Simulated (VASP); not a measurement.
# A VASP study of MgCu3H6Cl2O6 (LDA): structure first, properties next, part 2 of 5

What structure does MgCu3H6Cl2O6 take at this level, and what are its properties? The start is a cell from a database of measured crystal structures.

VASP 6.6.1; LDA, no spin polarisation; plane waves and PAW (Mg, Cu, H, Cl, O).

So far: Set-up; Full relaxation (LDA).

### Step 2. Full relaxation (LDA) (continued)

OUTCAR, selected parts (step 2):

```text
ion  position               nearest neighbor table
   1  0.000  0.000  0.000-  13 2.11  14 2.11  17 2.11  18 2.11  15 2.11  16 2.11   2 3.14   2 3.14
                             4 3.14   3 3.14   3 3.14   4 3.14
   2  0.500  0.000  0.000-  13 1.98  14 1.98  17 1.98  18 1.98   1 3.14   1 3.14
   3  0.000  0.500  0.000-  15 1.98  16 1.98  14 1.98  17 1.98   1 3.14   1 3.14
   4  0.500  0.500  0.000-  15 1.98  16 1.98  13 1.98  18 1.98   1 3.14   1 3.14
   5  0.203  0.797  0.283-  14 0.79
   6  0.203  0.406  0.283-  15 0.79
   7  0.594  0.797  0.283-  13 0.79
   8  0.797  0.203  0.717-  17 0.79
   9  0.406  0.203  0.717-  18 0.79
  10  0.797  0.594  0.717-  16 0.79
  11  0.667  0.333  0.364-
  12  0.333  0.667  0.636-
  13  0.648  0.824  0.156-   7 0.79   2 1.98   4 1.98   1 2.11
  14  0.176  0.824  0.156-   5 0.79   2 1.98   3 1.98   1 2.11
  15  0.176  0.352  0.156-   6 0.79   3 1.98   4 1.98   1 2.11
  16  0.824  0.648  0.844-  10 0.79   3 1.98   4 1.98   1 2.11
  17  0.824  0.176  0.844-   8 0.79   2 1.98   3 1.98   1 2.11
  18  0.352  0.176  0.844-   9 0.79   2 1.98   4 1.98   1 2.11

  LATTYP: Found a hexagonal cell.
 ALAT       =     6.2733000000
 C/A-ratio  =     0.9161366426

 Subroutine GETGRP returns: Found 12 space group operations
 (whereof 12 operations were pure point group operations)

The static configuration has the point symmetry D_3d.

 Found     13 irreducible k-points:

   k-points           NKPTS =     13   k-points in BZ     NKDIM =     13   number of bands    NBANDS=     63

   dimension x,y,z NGX =    48 NGY =   48 NGZ =   48
   dimension x,y,z NGXF=    96 NGYF=   96 NGZF=   96

   ENCUT  =  520.0 eV  38.22 Ry    6.18 a.u.  11.66 11.66 10.69*2*pi/ulx,y,z

   NELECT =      91.0000    total number of electrons

 k-points in reciprocal lattice and weights: Automatic mesh
   0.00000000  0.00000000  0.00000000       0.016
   0.25000000  0.00000000  0.00000000       0.094
   0.50000000  0.00000000  0.00000000       0.047
   0.25000000  0.25000000  0.00000000       0.094
   0.00000000  0.00000000  0.25000000       0.031
   0.25000000  0.00000000  0.25000000       0.094
   0.00000000  0.25000000  0.25000000       0.094
   0.50000000  0.00000000  0.25000000       0.094
   0.25000000  0.25000000  0.25000000       0.188
   0.00000000  0.00000000  0.50000000       0.016
   0.25000000  0.00000000  0.50000000       0.094
   0.50000000  0.00000000  0.50000000       0.047
   0.25000000  0.25000000  0.50000000       0.094

 average (electrostatic) potential at core
       1 -37.1930       2 -69.0618       3 -69.0618       4 -69.0618       5 -36.0231
       6 -36.0231       7 -36.0231       8 -36.0231       9 -36.0231      10 -36.0231
      11 -96.0815      12 -96.0815      13 -74.2598      14 -74.2598      15 -74.2598
      16 -74.2598      17 -74.2598      18 -74.2598

 E-fermi :   2.8294

 k-point     1 :       0.0000    0.0000    0.0000
  band No.  band energies     occupation
    ...
     40       0.9044      2.00000
     41       0.9044      2.00000
     42       1.5766      2.00000
     43       1.5766      2.00000
     44       1.7605      2.00000
     45       2.9376      0.00223
     46       2.9376      0.00223
     47       3.2897      0.00000
     48       5.4652      0.00000
     49       8.3137      0.00000
    ...

 k-point     2 :       0.2500    0.0000    0.0000
  band No.  band energies     occupation
    ...
     41       0.9408      2.00000
     42       1.5134      2.00000
     43       1.5870      2.00000
     44       1.7571      2.00000
     45       2.7302      1.99499
     46       2.8765      0.18359
     47       3.1209      0.00000
     48       6.1696      0.00000
     49       8.2876      0.00000
     50       8.5541      0.00000
    ...

 k-point     3 :       0.5000    0.0000    0.0000
  band No.  band energies     occupation
    ...
     42       1.4127      2.00000
     43       1.5754      2.00000
     44       1.7683      2.00000
     45       2.4851      2.00000
     46       2.7957      1.66079
     47       2.9600      0.00022
     48       7.3677      0.00000
     49       7.5742      0.00000
     50       8.7344      0.00000
     51       9.3048      0.00000
    ...

  Total       -0.0704106     -0.0704106     -0.0551011     -0.0000000      0.0000000      0.0000000
  in kB       -0.6240264     -0.6240264     -0.4883438     -0.0000000      0.0000000      0.0000000
  external PRESSURE =      -0.5787989 kB  Pullay stress =       0.0000000 kB

  energy-cutoff  :      520.00
  volume of cell :      180.78
      direct lattice vectors                 reciprocal lattice vectors
     6.116696456 -0.000000000  0.000000000     0.163486942  0.094389230  0.000000000
    -3.058348228  5.297214518  0.000000000     0.000000000  0.188778460  0.000000000
    -0.000000000 -0.000000000  5.579316209    -0.000000000 -0.000000000  0.179233433

 POSITION                                       TOTAL-FORCE (eV/Angst)
 -----------------------------------------------------------------------------------
      0.00000      0.00000      0.00000        -0.000000      0.000000     -0.000000
      3.05835      0.00000      0.00000         0.000000      0.000000     -0.000000
     -1.52917      2.64861      0.00000        -0.000000      0.000000     -0.000000
      1.52917      2.64861      0.00000        -0.000000      0.000000     -0.000000
     -1.17462      4.20964      1.84218        -0.007580      0.004377     -0.004346
      0.00000      2.17514      1.84218        -0.000000     -0.008753     -0.004346
      1.17462      4.20964      1.84218         0.007580      0.004377     -0.004346
      4.23297      1.08757      3.73713         0.007580     -0.004377      0.004346
      1.88373      1.08757      3.73713        -0.007580     -0.004377      0.004346
      3.05835      3.12207      3.73713         0.000000      0.008753      0.004346
      3.05835      1.76574      2.14752         0.000000      0.000000     -0.001127
     -0.00000      3.53148      3.43180        -0.000000      0.000000      0.001127
      1.43803      4.36172      0.88775        -0.002416     -0.001395      0.002905
     -1.43803      4.36172      0.88775         0.002416     -0.001395      0.002905
     -0.00000      1.87098      0.88775         0.000000      0.002790      0.002905
      3.05835      3.42623      4.69156        -0.000000     -0.002790     -0.002905
      4.49638      0.93549      4.69156        -0.002416      0.001395     -0.002905
      1.62032      0.93549      4.69156         0.002416      0.001395     -0.002905
 -----------------------------------------------------------------------------------
    total drift:                               -0.000000      0.000000      0.000000

  FREE ENERGIE OF THE ION-ELECTRON SYSTEM (eV)
  ---------------------------------------------------
  free  energy   TOTEN  =       -94.9521013953 eV

  energy  without entropy=      -94.9331791213  energy(sigma->0) =      -94.94264026

 reached required accuracy - stopping structural energy minimisation

 total charge
# of ion       s       p       d       tot
------------------------------------------
    1        0.142   0.170   0.071   0.382
    2        0.383   0.428   9.153   9.964
    3        0.383   0.428   9.153   9.964
    4        0.383   0.428   9.153   9.964
    5        0.563   0.117   0.000   0.680
    6        0.563   0.117   0.000   0.680
    7        0.563   0.117   0.000   0.680
    8        0.563   0.117   0.000   0.680
    9        0.563   0.117   0.000   0.680
   10        0.563   0.117   0.000   0.680
   11        1.595   3.517   0.000   5.113
   12        1.595   3.517   0.000   5.113
   13        1.546   3.548   0.000   5.094
   14        1.546   3.548   0.000   5.094
   15        1.546   3.548   0.000   5.094
   16        1.546   3.548   0.000   5.094
   17        1.546   3.548   0.000   5.094
   18        1.546   3.548   0.000   5.094
--------------------------------------------------
tot         17.139  30.474  27.530  75.143

[... 3 further parts left out ...]
```

CONTCAR:

```
MgCu3H6Cl2O6
   1.00000000000000
     6.1166964555633205   -0.0000000000000000    0.0000000000000000
    -3.0583482277816603    5.2972145177922165    0.0000000000000000
    -0.0000000000000000   -0.0000000000000000    5.5793162087925481
  Mg              Cu              H               Cl              O
     1     3     6     2     6
Direct
     0.0000000000000000    0.0000000000000000    0.0000000000000000
     0.5000000000000000    0.0000000000000000    0.0000000000000000
     0.0000000000000000    0.5000000000000000    0.0000000000000000
     0.5000000000000000    0.5000000000000000    0.0000000000000000
     0.2053101536184076    0.7946898463815926    0.3301806923812233
     0.2053101536184073    0.4106203072368076    0.3301806923812233
     0.5893796927631922    0.7946898463815926    0.3301806923812233
     0.7946898463815926    0.2053101536184073    0.6698193076187767
     0.4106203072368080    0.2053101536184073    0.6698193076187766
     0.7946898463815925    0.5893796927631926    0.6698193076187767
     0.6666666667000030    0.3333333332999970    0.3849065697405362
     0.3333333332999970    0.6666666667000030    0.6150934302594568
     0.6467990841761326    0.8233995420880652    0.1591153493014347
     0.1766004579119331    0.8233995420880652    0.1591153493014347
     0.1766004579119345    0.3532009158238690    0.1591153493014345
     0.8233995420880652    0.6467990841761310    0.8408846506985661
     0.8233995420880669    0.1766004579119345    0.8408846506985661
     0.3532009158238677    0.1766004579119345    0.8408846506985659
```

This run has no spin polarisation, although Cu can carry a moment. Its electron count is odd, so without a moment it is a metal by construction. The k-mesh is coarse for a metal. Oxides and halides of Cu are often magnetic insulators, and a metal at this level, without U or exact exchange, may be an artefact. The run keeps the 12 symmetry operations of its start, so it cannot find a distortion of lower symmetry.

The steps of the relaxation (22 of 51):

```tsv
step	energy less that of the first step (eV)	largest force (eV/Å)	pressure (GPa)	volume (Å³)
1	0.0000	19.9161	20.51	195.88
3	31.3573	13.0176	24.78	230.83
6	-0.0884	6.8710	-6.87	203.42
8	-8.4672	3.5739	-4.31	197.76
11	-9.2536	0.5763	-0.43	196.16
13	-9.4044	0.4643	-0.86	195.42
15	-9.6097	0.8171	0.14	189.70
18	-9.7122	0.5005	0.33	185.93
20	-9.7586	0.1384	0.82	181.44
22	-9.7640	0.1007	0.07	182.56
25	-9.7681	0.0562	-0.38	183.52
27	-9.7697	0.0513	-0.42	183.53
30	-9.7735	0.1459	-0.32	183.20
32	-9.7753	0.0781	-0.04	182.90
34	-9.7761	0.0914	-0.02	182.75
37	-9.7811	0.0638	0.08	181.89
39	-9.7820	0.0634	-0.02	181.85
41	-9.7833	0.0333	-0.28	181.67
44	-9.7844	0.0497	-0.01	180.79
46	-9.7845	0.0115	0.12	180.68
49	-9.7846	0.0268	-0.13	180.86
51	-9.7847	0.0098	-0.06	180.78
```

```tsv
conventional cell, symmetrised	before	after	change
a (Å)	6.273	6.117	-2.5 %
b (Å)	6.273	6.117	-2.5 %
c (Å)	5.747	5.579	-2.9 %
volume (Å³/atom)	10.88	10.04	-7.7 %
```

The atoms that moved most (Å, as changes of fractional coordinates times the final cell):

```tsv
atom	dx	dy	dz	length
H7	-0.021	-0.012	0.263	0.264
H9	0.021	0.012	-0.263	0.264
H10	0.000	-0.024	-0.263	0.264
H6	0.000	0.024	0.263	0.264
H8	-0.021	0.012	-0.263	0.264
H5	0.021	-0.012	0.263	0.264
Cl11	0.000	0.000	0.119	0.119
Cl12	0.000	0.000	-0.119	0.119
```

The relaxed structure:

```
Mg Cu H Cl O
1.0
     6.11670    0.00000    0.00000
    -3.05835    5.29721    0.00000
     0.00000    0.00000    5.57932
Mg Cu H Cl O
1 3 6 2 6
Direct
  0.00000 0.00000 0.00000
  0.50000 0.00000 0.00000
  0.00000 0.50000 0.00000
  0.50000 0.50000 0.00000
  0.20531 0.79469 0.33018
  0.20531 0.41062 0.33018
  0.58938 0.79469 0.33018
  0.79469 0.20531 0.66982
  0.41062 0.20531 0.66982
  0.79469 0.58938 0.66982
  0.66667 0.33333 0.38491
  0.33333 0.66667 0.61509
  0.64680 0.82340 0.15912
  0.17660 0.82340 0.15912
  0.17660 0.35320 0.15912
  0.82340 0.64680 0.84088
  0.82340 0.17660 0.84088
  0.35320 0.17660 0.84088
```

This step gave:

```yaml
electrons: 91
bands: 63
irreducible_k_points: 13
symmetry_operations: 12
free_energy_toten: -94.9521 eV
energy_at_zero_smearing: -94.9426 eV
fermi_energy: 2.829 eV
pressure: -0.05788 GPa
metallic: yes
scf_cycles_over_all_ionic_steps: 416
```

It ends with a largest force of 0.010 eV/Å and a pressure of -0.06 GPa. The volume lies -7.7 % from that of the database's start, which holds the thermal and zero-point expansion of its experiment. LDA is known to overbind.

Measured cost of this study's runs, whether or not they are used above (VASP, LDA, MgCu3H6Cl2O6, 18 atoms, cutoff 520 eV), all on 8 MPI ranks of Intel Xeon Platinum 8259CL at 2.50GHz (Skylake/Cascade Lake), shared host:

| run | k-mesh | runs | wall time |
| --- | --- | --- | --- |
| cell relaxation | 4×4×4 | 2 | 31 s to 17 min each |
| SCF | 4×4×4 | 1 | 28 s |
| SCF and bands | 4×4×4 | 1 | 3.2 min |
| SCF and DOS | 6×6×6 | 1 | 93 s |
| SCF and optical response | 6×6×6 | 1 | 3.5 min |

[end of part 2 of 5]

[Lines on the potential files, build, host, timing and source positions are cut from VASP's logs without a mark.]

[Logs are printed without paths, hosts, clocks, repeated set-up lines and the standing remarks that a program may print on its own settings, such as how far it seeks lower states.]

[Hosts, paths, dates, database ids (printed as entryN), source tags and the programs' standing remarks are cut or masked in the printed files.]

[A measured line is paired with the nearest computed mode of its activity, which favours agreement.]

[In band tables of VASP the shares of atoms and orbitals are scaled to a sum of 1 inside the atoms' spheres.]
